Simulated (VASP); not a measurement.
# Si in VASP: notebook

The runs below take Si through single point, with PBEsol.

All numbers are computed with VASP 6.6.1; they aren't measurements. Logs are shortened: lines on timing, memory, paths and dates and some standing lists are left out, and cuts for length are marked.

**1. The cell of the first run**

The cell holds a slab with vacuum, 6 atoms: a = 3.842 Å, b = 3.842 Å, c = 24.058 Å, α = 90.00°, β = 90.00°, γ = 120.00°.

**2. Single point, PBEsol**

INCAR reads:

```
  ALGO = Normal
  DIPOL = 0.5 0.5 0.500
  EDIFF = 1E-6
  ENCUT = 520
  GGA = PS
  IDIPOL = 3
  ISIF = 2
  ISMEAR = 0
  LASPH = T
  LCHARG = F
  LDIPOL = T
  LREAL = F
  LWAVE = F
  NBANDS = 21
  NELM = 60
  PREC = Accurate
  SIGMA = 0.05
```

KPOINTS reads:

```
k-points
0
Gamma
  9 9 1
```

POSCAR reads:

```
Si
1.0
    3.8417168285      0.0000000000      0.0000000000
   -1.9208584143      3.3270243676      0.0000000000
    0.0000000000      0.0000000000     24.0576844746
Si
6
Direct
    0.3333333333      0.6666666667      0.3533174612
    0.0000000000      0.0000000000      0.3859135809
    0.0000000000      0.0000000000      0.4837019401
    0.6666666667      0.3333333333      0.5154835071
    0.6666666667      0.3333333333      0.6157433187
    0.3333333333      0.6666666667      0.6437620876
```

Potentials or basis: VASP PAW PBE potentials, release 64 (Si).

The run is started by

```bash
> cat potpaw_PBE.64/Si/POTCAR > POTCAR
> mpirun -np 1 vasp_std > vasp.out
```

OUTCAR:

```text
EDIFF = 1E-6
   ENCUT = 520
   GGA = PS
   ISIF = 2
   ISMEAR = 0
   LASPH = T
   LREAL = F
   NELM = 60
   PREC = Accurate

 ion  position               nearest neighbor table
   1  0.333  0.667  0.353-   2 2.35   2 2.35   2 2.35
   2  0.000  0.000  0.386-   3 2.35   1 2.35   1 2.35   1 2.35
   3  0.000  0.000  0.484-   4 2.35   4 2.35   4 2.35   2 2.35
   4  0.667  0.333  0.515-   3 2.35   3 2.35   3 2.35   5 2.41
   5  0.667  0.333  0.616-   6 2.32   6 2.32   6 2.32   4 2.41
   6  0.333  0.667  0.644-   5 2.32   5 2.32   5 2.32

  LATTYP: Found a hexagonal cell.
 ALAT       =     3.8417168285
 C/A-ratio  =     6.2622222169

  Lattice vectors:

 A1 = (   3.8417168285,   0.0000000000,   0.0000000000)
 A2 = (  -1.9208584143,   3.3270243676,   0.0000000000)
 A3 = (   0.0000000000,   0.0000000000,  24.0576844746)

Analysis of symmetry for initial positions (statically):
=====================================================================
 Subroutine PRICEL returns:
 Original cell was already a primitive cell.

 Routine SETGRP: Setting up the symmetry group for a
 hexagonal supercell.

 Subroutine GETGRP returns: Found  6 space group operations
 (whereof  6 operations were pure point group operations)
 out of a pool of 24 trial point group operations.

The static configuration has the point symmetry C_3v.

Analysis of symmetry for dynamics (positions and initial velocities):
=====================================================================
 Subroutine PRICEL returns:
 Original cell was already a primitive cell.

 Routine SETGRP: Setting up the symmetry group for a
 hexagonal supercell.

 Subroutine GETGRP returns: Found  6 space group operations
 (whereof  6 operations were pure point group operations)
 out of a pool of 24 trial point group operations.

The dynamic configuration has the point symmetry C_3v.

 Subroutine INISYM returns: Found  6 space group operations
 (whereof  6 operations are pure point group operations),
 and found     1 'primitive' translations

----------------------------------------------------------------------------------------

                                     Primitive cell

  volume of cell :     307.4929

  direct lattice vectors                    reciprocal lattice vectors
     3.841716829  0.000000000  0.000000000     0.260300289  0.150284442  0.000000000
    -1.920858414  3.327024368  0.000000000     0.000000000  0.300568884  0.000000000
     0.000000000  0.000000000 24.057684475     0.000000000  0.000000000  0.041566760

  length of vectors
     3.841716829  3.841716829 24.057684475     0.300568884  0.300568884  0.041566760

  position of ions in fractional coordinates (direct lattice)
     0.333333333  0.666666667  0.353317461
     0.000000000  0.000000000  0.385913581
     0.000000000  0.000000000  0.483701940
     0.666666667  0.333333333  0.515483507
     0.666666667  0.333333333  0.615743319
     0.333333333  0.666666667  0.643762088

  ion indices of the primitive-cell ions
   primitive index   ion index
                 1           1
                 2           2
                 3           3
                 4           4
                 5           5
                 6           6

----------------------------------------------------------------------------------------

 KPOINTS: k-points

Automatic generation of k-mesh.
 Grid dimensions read from file:
 generate k-points for:    9    9    1

 Generating k-lattice:

  Cartesian coordinates                     Fractional coordinates (reciprocal lattice)
     0.028922254  0.016698271  0.000000000     0.111111111 -0.000000000  0.000000000
     0.000000000  0.033396543  0.000000000     0.000000000  0.111111111  0.000000000
     0.000000000  0.000000000  0.041566760     0.000000000  0.000000000  1.000000000

  Length of vectors
     0.033396543  0.033396543  0.041566760

  Shift w.r.t. Gamma in fractional coordinates (k-lattice)
     0.000000000  0.000000000  0.000000000

 Subroutine IBZKPT returns following result:
 ===========================================

 Found     12 irreducible k-points:

 Following reciprocal coordinates:
            Coordinates               Weight
  0.000000  0.000000  0.000000      1.000000
  0.111111  0.000000  0.000000      6.000000
  0.222222  0.000000  0.000000      6.000000
  0.333333  0.000000  0.000000      6.000000
  0.444444  0.000000  0.000000      6.000000
  0.111111  0.111111  0.000000      6.000000
  0.222222  0.111111  0.000000     12.000000
  0.333333  0.111111  0.000000     12.000000
  0.444444  0.111111  0.000000      6.000000
  0.222222  0.222222  0.000000      6.000000
  0.333333  0.222222  0.000000     12.000000
  0.333333  0.333333  0.000000      2.000000
   k-points           NKPTS =     12   k-points in BZ     NKDIM =     12   number of bands    NBANDS=     21
   number of dos      NEDOS =    301   number of ions     NIONS =      6
   total plane-waves  NPLWV = 162000
   dimension x,y,z NGX =    30 NGY =   30 NGZ =  180
   dimension x,y,z NGXF=    60 NGYF=   60 NGZF=  360
   ions per type =               6
   NGX,Y,Z   is equivalent  to a cutoff of  12.98, 12.98, 12.44 a.u.
   NGXF,Y,Z  is equivalent  to a cutoff of  25.96, 25.96, 24.88 a.u.
 SYSTEM =  unknown system
   PREC   = accura    normal or accurate (medium, high low for compatibility)
   ISTART =      0    job   : 0-new  1-cont  2-samecut
   ICHARG =      2    charge: 1-file 2-atom 10-const
   ISPIN  =      1    spin polarized calculation?
   LNONCOLLINEAR =      F non collinear calculations
   LSORBIT =      F    spin-orbit coupling
   LASPH  =      T    aspherical Exc in radial PAW
   ENCUT  =  520.0 eV  38.22 Ry    6.18 a.u.   7.14  7.14 44.73*2*pi/ulx,y,z
   NELM   =     60;   NELMIN=  2; NELMDL= -5     # of ELM steps
   EDIFF  = 0.1E-05   stopping-criterion for ELM
   LREAL  =      F    real-space projection
   EDIFFG = 0.1E-04   stopping-criterion for IOM
   NSW    =      0    number of steps for IOM
   IBRION =     -1    ionic relax: 0-MD 1-quasi-New 2-CG
   NFREE  =      0    steps in history (QN), initial steepest desc. (CG)
   ISIF   =      2    stress and relaxation
   ISYM   =      2    0-nonsym 1-usesym 2-fastsym
   POTIM  = 0.5000    time-step for ionic-motion
   TEBEG  =    0.0;   TEEND  =   0.0 temperature during run
   PSTRESS=    0.0 pullay stress
   NELECT =      24.0000    total number of electrons
   NUPDOWN=      -1.0000    fix difference up-down
   EMIN   =  10.00;   EMAX   =-10.00  energy-range for DOS
   EFERMI =   0.00;   METHOD = LEGACY
   ISMEAR =     0;   SIGMA  =   0.05  broadening in eV -4-tet -1-fermi 0-gaus
   EFERMI_NEDOS =   21; number of points for ismear=-14 and -15
   IALGO  =     38    algorithm
   IMIX   =      4    mixing-type and parameters
     AMIX     =   0.40;   BMIX     =  1.00
     AMIX_MAG =   1.60;   BMIX_MAG =  1.00
  volume/ion in A,a.u.               =      51.25       345.84
  Fermi-wavevector in a.u.,A,eV,Ry     =   0.699627  1.322104  6.659761  0.489479
  Thomas-Fermi vector in A             =   1.783558
   LORBIT       =      0    0 simple, 1 ext, 2 COOP (PROOUT), +10 PAW based schemes
   GGA     = PS    functional components
   LHFCALC =     F    Hartree Fock is set to
   AEXX    =    0.0000 exact exchange contribution
   IVDW    =     0    specifies the selected vdW correction
   LEPSILON=     F    determine dielectric tensor
   LRPA    =     F    only Hartree local field effects (RPA)
 non-spin polarized calculation
 Gauss-broadening in eV      SIGMA  =   0.05
  energy-cutoff  :      520.00
  volume of cell :      307.49
 maximum number of plane-waves:      8319
 NGX is ok and might be reduce to    30
   NGX = 15   NGY = 15   NGZ = 89

 dipolmoment           0.000000      0.000000      0.003570 electrons x Angstroem

 number of electron      24.0000002 magnetization

 dipolmoment           0.000000      0.000000     -0.009389 electrons x Angstroem

 Free energy of the ion-electron system (eV)
  ---------------------------------------------------
  ext. energy  EPLUGINS =         0.00000000
  ---------------------------------------------------
  free energy    TOTEN  =       -31.91639088 eV

  energy without entropy =      -31.91024408  energy(sigma->0) =      -31.91331748

 E-fermi :  -0.7301     XC(G=0):  -4.3519

 val. band max:       -0.7425365173   @ k =   0.4444   0.1111   0.0000
 cond. band min:      -0.7150506186   @ k =   0.2222   0.2222   0.0000
 fundamental gap:      0.0274858987
 Fermi energy:        -0.7300523733

 k-point     1 :       0.0000    0.0000    0.0000
  band No.  band energies     occupation
      1     -12.4171      2.00000
      2     -11.6224      2.00000
      3     -10.6851      2.00000
      4      -6.5930      2.00000
      5      -4.3098      2.00000
      6      -1.7973      2.00000
[... 13 lines left out ...]
     20       2.6234      0.00000
     21       2.8825      0.00000

 k-point     2 :       0.1111    0.0000    0.0000
  band No.  band energies     occupation
      1     -12.2733      2.00000
      2     -11.4793      2.00000
      3     -10.5408      2.00000
      4      -6.5266      2.00000
      5      -4.2855      2.00000
      6      -2.8531      2.00000
[... 13 lines left out ...]
     20       3.1014      0.00000
     21       3.2529      0.00000

 k-point     3 :       0.2222    0.0000    0.0000
  band No.  band energies     occupation
      1     -11.8485      2.00000
      2     -11.0582      2.00000
      3     -10.1157      2.00000
      4      -6.4821      2.00000
      5      -4.8182      2.00000
      6      -4.1353      2.00000
[... 13 lines left out ...]
     20       4.3121      0.00000
     21       4.3302      0.00000
[... 169 lines left out ...]
 k-point    11 :       0.3333    0.2222    0.0000
  band No.  band energies     occupation
      1      -9.9950      2.00000
      2      -9.4035      2.00000
      3      -8.4379      2.00000
      4      -7.9277      2.00000
      5      -7.3897      2.00000
      6      -6.8812      2.00000
[... 13 lines left out ...]
     20       4.2933      0.00000
     21       4.9175      0.00000

 k-point    12 :       0.3333    0.3333    0.0000
  band No.  band energies     occupation
      1      -9.3934      2.00000
      2      -9.3565      2.00000
      3      -8.2352      2.00000
      4      -7.9180      2.00000
      5      -7.5718      2.00000
      6      -7.3650      2.00000
[... 13 lines left out ...]
     20       5.1629      0.00000
     21       5.3284      0.00000

------------------------ aborting loop because EDIFF is reached ----------------------------------------

 vacuum level on the upper side and lower side of the slab       (xc-potential included)        -0.194        -0.063

  FORCE on cell =-STRESS in cart. coord.  units (eV):
  Direction    XX          YY          ZZ          XY          YZ          ZX
  --------------------------------------------------------------------------------------
  -------------------------------------------------------------------------------------
  Total       -0.5028832     -0.5028832      0.3267771      0.0000000      0.0000000      0.0000000
  in kB       -2.6202491     -2.6202491      1.7026564      0.0000000      0.0000000      0.0000000
  external PRESSURE =      -1.1792806 kB  Pullay stress =       0.0000000 kB

 VOLUME and BASIS-vectors are now :
 -----------------------------------------------------------------------------
  energy-cutoff  :      520.00
  volume of cell :      307.49
      direct lattice vectors                 reciprocal lattice vectors
     3.841716829  0.000000000  0.000000000     0.260300289  0.150284442  0.000000000
    -1.920858414  3.327024368  0.000000000     0.000000000  0.300568884  0.000000000
     0.000000000  0.000000000 24.057684475     0.000000000  0.000000000  0.041566760

 POSITION                                       TOTAL-FORCE (eV/Angst)
 -----------------------------------------------------------------------------------
     -0.00000      2.21802      8.50000        -0.000000      0.000000      0.468461
      0.00000      0.00000      9.28419         0.000000     -0.000000     -0.791449
      0.00000      0.00000     11.63675         0.000000      0.000000      0.326667
      1.92086      1.10901     12.40134        -0.000000      0.000000      0.015495
      1.92086      1.10901     14.81336        -0.000000      0.000000     -0.006610
     -0.00000      2.21802     15.48743        -0.000000     -0.000000     -0.012564
 -----------------------------------------------------------------------------------
    total drift:                                0.000000     -0.000000     -0.000010

  FREE ENERGIE OF THE ION-ELECTRON SYSTEM (eV)
  ---------------------------------------------------
  free  energy   TOTEN  =       -31.9163908792 eV

  energy  without entropy=      -31.9102440760  energy(sigma->0) =      -31.91331748

 vacuum level on the upper side and lower side of the slab         3.974         4.107
```

It took 84 s on 1 thread of Intel Xeon 6975P-C (Granite Rapids), shared host; peak memory 0.41 GiB.

Results:

| Item | Value |
| --- | --- |
| Free energy | -31.9164 eV |
| Largest force | 0.791 eV/Å |
| Band gap on the k mesh | zero (band 12 reaches -0.72 eV, above the bottom of band 13 at -0.74 eV) |

Forces on the atoms (eV/Å):
```
Si   0.000  0.000  0.468
Si   0.000  0.000 -0.791
Si   0.000  0.000  0.327
Si   0.000  0.000  0.015
Si   0.000  0.000 -0.007
Si   0.000  0.000 -0.013
```

Levels at points of the mesh, in eV from the Fermi level:
```tsv
k point	band 9	band 10	band 11	band 12	band 13	band 14	band 15	band 16
(0.00, 0.00, 0.00)	-0.63	-0.62	-0.11	-0.11	0.95	1.66	2.51	2.87
```

Caveat: the PAW data sets were made with another functional, which shifts forces and pressure a little.

**3. Single point, PBEsol**

INCAR reads:

```
ALGO = Normal
DIPOL = 0.5 0.5 0.500
EDIFF = 1E-6
ENCUT = 520
GGA = PS
IDIPOL = 3
ISIF = 2
ISMEAR = 0
LASPH = T
LCHARG = F
LDIPOL = T
LREAL = F
LWAVE = F
NBANDS = 26
NELM = 60
PREC = Accurate
SIGMA = 0.05
```

KPOINTS is that of step 2.

POSCAR reads:

```
Si
1.0
    3.8417168318      0.0000000000      0.0000000000
   -1.9208584159      3.3270243705      0.0000000000
    0.0000000000      0.0000000000     25.1944331387
Si
8
Direct
    0.3333333333      0.6666666667      0.2976848083
    0.0000000000      0.0000000000      0.3288102224
    0.0000000000      0.0000000000      0.4221864647
    0.6666666667      0.3333333333      0.4533118788
    0.6666666667      0.3333333333      0.5466881212
    0.3333333333      0.6666666667      0.5778135353
    0.3333333333      0.6666666667      0.6711897776
    0.0000000000      0.0000000000      0.7023151917
```

Potentials or basis: VASP PAW PBE potentials, release 64 (Si).

The run is started by

```bash
> cat potpaw_PBE.64/Si/POTCAR > POTCAR
> mpirun -np 1 vasp_std > vasp.out
```

Wall time 2.4 min (1 thread of Intel Xeon Platinum 8488C (Sapphire Rapids), shared host); peak memory 0.42 GiB.

The run converged. Its results:

```
Free energy            : -43.2198 eV
Largest force          : 0.728 eV/Å
Band gap on the k mesh : zero (band 16 reaches 0.43 eV, above the bottom of band 17 at 0.24 eV)
```

Forces on the atoms (eV/Å):
```
Si   0.000  0.000  0.565
Si   0.000  0.000 -0.728
Si   0.000  0.000  0.257
Si   0.000  0.000 -0.161
Si   0.000  0.000  0.161
Si   0.000  0.000 -0.257
Si   0.000  0.000  0.728
Si   0.000  0.000 -0.565
```

Levels at points of the mesh, in eV from the Fermi level:
```
           k point  band 12  band 13  band 14  band 15  band 16  band 17  band 18  band 19  band 20  band 21
(0.00, 0.00, 0.00)    -0.26    -0.26    -0.24    -0.02    -0.02     0.73     1.58     2.00     2.77     2.84
```

Caveat: the PAW data sets were made with another functional, which shifts forces and pressure a little.

(Part 1 of 2 ends here.)
